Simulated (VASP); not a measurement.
# NbRu (P4/mmm) in VASP: further runs, part 3 of 3

VASP 6.6.1. Earlier steps stand in the parts before.

### Step 6. Single point, r2SCAN (strain +0.025 along x and y, +0.000 along z)

The input, POSCAR:

```
NbRu
1.0
    3.2636000000      0.0000000000      0.0000000000
    0.0000000000      3.2636000000      0.0000000000
    0.0000000000      0.0000000000      3.1840000000
Nb Ru
1 1
Direct
    0.0000000000      0.0000000000      0.0000000000
    0.5000000000      0.5000000000      0.5000000000
```

The input, INCAR.step1:

```
  PREC = Accurate
  ENCUT = 520
  ISMEAR = 0
  SIGMA = 0.15
  LREAL = F
  LASPH = T
  NELM = 80
  NBANDS = 20
  GGA = PE
  ALGO = Normal
  EDIFF = 1E-4
  LWAVE = T
  LCHARG = F
```

The input, INCAR.step2:

```
  PREC = Accurate
  ENCUT = 520
  EDIFF = 1E-7
  ISMEAR = 0
  SIGMA = 0.15
  LREAL = F
  LASPH = T
  NELM = 80
  ALGO = Normal
  ISIF = 2
  LWAVE = F
  LCHARG = F
  METAGGA = R2SCAN
  LMIXTAU = T
  NBANDS = 20
  ISTART = 1
```

The input, KPOINTS:

```
Automatic mesh
0
Gamma
  16 16 16
```

Potentials or basis: VASP PAW PBE potentials, release 64 (Nb_sv, Ru_pv).

Launch:

```console
$ cat potpaw_PBE.64/Nb_sv/POTCAR potpaw_PBE.64/Ru_pv/POTCAR > POTCAR
$ cp INCAR.step1 INCAR
$ mpirun -np 1 vasp_std > vasp.out
$ cp INCAR.step2 INCAR
$ mpirun -np 1 vasp_std > vasp.out
```

OUTCAR:

```text
PREC = Accurate
   ENCUT = 520
   EDIFF = 1E-7
   ISMEAR = 0
   LREAL = F
   LASPH = T
   NELM = 80
   ISIF = 2
   METAGGA = R2SCAN
   ISTART = 1

 ion  position               nearest neighbor table
   1  0.000  0.000  0.000-   2 2.80   2 2.80   2 2.80   2 2.80   2 2.80   2 2.80   2 2.80   2 2.80

   2  0.500  0.500  0.500-   1 2.80   1 2.80   1 2.80   1 2.80   1 2.80   1 2.80   1 2.80   1 2.80

  LATTYP: Found a simple tetragonal cell.
 ALAT       =     3.2636000000
 C/A-ratio  =     0.9756097561

  Lattice vectors:

 A1 = (   3.2636000000,   0.0000000000,   0.0000000000)
 A2 = (   0.0000000000,   3.2636000000,   0.0000000000)
 A3 = (   0.0000000000,   0.0000000000,   3.1840000000)

Analysis of symmetry for initial positions (statically):
=====================================================================
 Subroutine PRICEL returns:
 Original cell was already a primitive cell.

 Routine SETGRP: Setting up the symmetry group for a
 simple tetragonal supercell.

 Subroutine GETGRP returns: Found 16 space group operations
 (whereof 16 operations were pure point group operations)
 out of a pool of 16 trial point group operations.

The static configuration has the point symmetry D_4h.

Analysis of symmetry for dynamics (positions and initial velocities):
=====================================================================
 Subroutine PRICEL returns:
 Original cell was already a primitive cell.

 Routine SETGRP: Setting up the symmetry group for a
 simple tetragonal supercell.

 Subroutine GETGRP returns: Found 16 space group operations
 (whereof 16 operations were pure point group operations)
 out of a pool of 16 trial point group operations.

The dynamic configuration has the point symmetry D_4h.

[... 103 lines left out ...]
   NFREE  =      0    steps in history (QN), initial steepest desc. (CG)
   ISIF   =      2    stress and relaxation
   ISYM   =      2    0-nonsym 1-usesym 2-fastsym
   POTIM  = 0.5000    time-step for ionic-motion
   TEBEG  =    0.0;   TEEND  =   0.0 temperature during run
   PSTRESS=    0.0 pullay stress
   NELECT =      27.0000    total number of electrons
   NUPDOWN=      -1.0000    fix difference up-down
   EMIN   =  10.00;   EMAX   =-10.00  energy-range for DOS
   EFERMI =   0.00;   METHOD = LEGACY
   ISMEAR =     0;   SIGMA  =   0.15  broadening in eV -4-tet -1-fermi 0-gaus
   EFERMI_NEDOS =   21; number of points for ismear=-14 and -15
   IALGO  =     38    algorithm
   IMIX   =      4    mixing-type and parameters
     AMIX     =   0.40;   BMIX     =  1.00
     AMIX_MAG =   1.60;   BMIX_MAG =  1.00
  volume/ion in A,a.u.               =      16.96       114.43
  Fermi-wavevector in a.u.,A,eV,Ry     =   1.517308  2.867297 31.323658  2.302224
  Thomas-Fermi vector in A             =   2.626581
   LORBIT       =      0    0 simple, 1 ext, 2 COOP (PROOUT), +10 PAW based schemes
   METAGGA = R2SCAN    functional components
   LHFCALC =     F    Hartree Fock is set to
   AEXX    =    0.0000 exact exchange contribution
   IVDW    =     0    specifies the selected vdW correction
   LEPSILON=     F    determine dielectric tensor
   LRPA    =     F    only Hartree local field effects (RPA)
 non-spin polarized calculation
 Gauss-broadening in eV      SIGMA  =   0.15
  energy-cutoff  :      520.00
  volume of cell :       33.91
 maximum number of plane-waves:       930
   NGX = 13   NGY = 13   NGZ = 11

 number of electron      27.0000006 magnetization

 Free energy of the ion-electron system (eV)
  ---------------------------------------------------
  ext. energy  EPLUGINS =         0.00000000
  ---------------------------------------------------
  free energy    TOTEN  =       -50.59337185 eV

  energy without entropy =      -50.55549809  energy(sigma->0) =      -50.57443497

 E-fermi :  11.5638     XC(G=0): -13.9603

 val. band max:       11.5636740768   @ k =   0.5000   0.1250   0.3125
 cond. band min:      11.5655363244   @ k =   0.2500   0.0000   0.5000
 fundamental gap:      0.0018622476
 Fermi energy:        11.5637698614

 k-point     1 :       0.0000    0.0000    0.0000
  band No.  band energies     occupation
      1     -46.0560      2.00000
      2     -32.8685      2.00000
      3     -32.8685      2.00000
      4     -32.8591      2.00000
      5     -21.2042      2.00000
      6     -21.2042      2.00000
[... 541 lines left out ...]
     19      15.4515      0.00000
     20      20.0497      0.00000

 [... further k-points ...]
[... 5 lines left out ...]
  --------------------------------------------------------------------------------------
  -------------------------------------------------------------------------------------
  Total       -3.0508524     -3.0508524     -3.5583046      0.0000000     -0.0000000     -0.0000000
  in kB     -144.1334781   -144.1334781   -168.1073868      0.0000000     -0.0000000     -0.0000000
  external PRESSURE =    -152.1247810 kB  Pullay stress =       0.0000000 kB

 VOLUME and BASIS-vectors are now :
 -----------------------------------------------------------------------------
  energy-cutoff  :      520.00
  volume of cell :       33.91
      direct lattice vectors                 reciprocal lattice vectors
     3.263600000  0.000000000  0.000000000     0.306410099  0.000000000  0.000000000
     0.000000000  3.263600000  0.000000000     0.000000000  0.306410099  0.000000000
     0.000000000  0.000000000  3.184000000     0.000000000  0.000000000  0.314070352

 POSITION                                       TOTAL-FORCE (eV/Angst)
 -----------------------------------------------------------------------------------
      0.00000      0.00000      0.00000         0.000000      0.000000      0.000000
      1.63180      1.63180      1.59200         0.000000      0.000000      0.000000
 -----------------------------------------------------------------------------------
    total drift:                                0.000000      0.000000     -0.000000

  FREE ENERGIE OF THE ION-ELECTRON SYSTEM (eV)
  ---------------------------------------------------
  free  energy   TOTEN  =       -50.5933718492 eV

  energy  without entropy=      -50.5554980850  energy(sigma->0) =      -50.57443497
```

Run time: 9.8 min. Hardware: 1 thread of AMD EPYC 7R13 (Zen 3), shared host; peak memory 0.34 GiB.

Results:

* Free energy: -50.5934 eV
* Pressure: -15.2 GPa

Levels at points of the mesh, in eV from the Fermi level:
```tsv
k point	band 9	band 10	band 11	band 12	band 13	band 14	band 15	band 16	band 17	band 18
(0.00, 0.00, 0.00)	-5.54	-5.50	-2.43	-2.21	-2.21	0.70	1.02	3.22	3.22	3.24
(0.50, 0.00, 0.00)	-4.24	-3.60	-2.30	-2.24	-2.16	-1.33	-0.29	-0.02	0.80	1.75
(0.50, 0.50, 0.00)	-5.50	-3.70	-3.70	-0.29	-0.08	0.68	0.68	1.04	3.04	3.53
(0.00, 0.00, 0.50)	-4.11	-3.53	-2.35	-2.35	-2.10	-1.42	-0.34	-0.34	1.20	1.59
(0.50, 0.00, 0.50)	-5.52	-3.97	-3.95	-0.22	0.26	0.85	0.89	1.40	3.20	3.51
(0.50, 0.50, 0.50)	-3.59	-3.48	-2.90	-2.90	-2.78	-0.20	-0.07	3.19	3.35	7.08
```

Caveat: the cell differs from its parent crystal (strain +0.025 along x and y, +0.000 along z); the PAW data sets were made with another functional, which shifts forces and pressure a little.

### Step 7. Overview

| cell | gap on the mesh (eV) | pressure (GPa) |
| --- | --- | --- |
| a = 3.264, b = 3.264, c = 3.104 Å, 2 atoms | none | -10.3 |
| a = 3.184, b = 3.184, c = 3.264 Å, 2 atoms | none | -10.5 |
| a = 3.104, b = 3.104, c = 3.343 Å, 2 atoms | none | -4.7 |
| a = 3.264, b = 3.264, c = 3.025 Å, 2 atoms | none | -4.7 |
| a = 3.264, b = 3.264, c = 3.184 Å, 2 atoms | none | -15.2 |

Alike in all rows: task single point; level r2SCAN; potentials or basis VASP PAW PBE potentials, release 64 (Nb_sv, Ru_pv); no spin polarisation; k mesh 16 × 16 × 16; cutoff (eV) 520; smearing gaussian 0.15 eV.

Caveats: the PAW data sets were made with another functional, which shifts forces and pressure a little.

Total energies depend on the potentials used, so only differences within one code and one set of settings carry meaning.
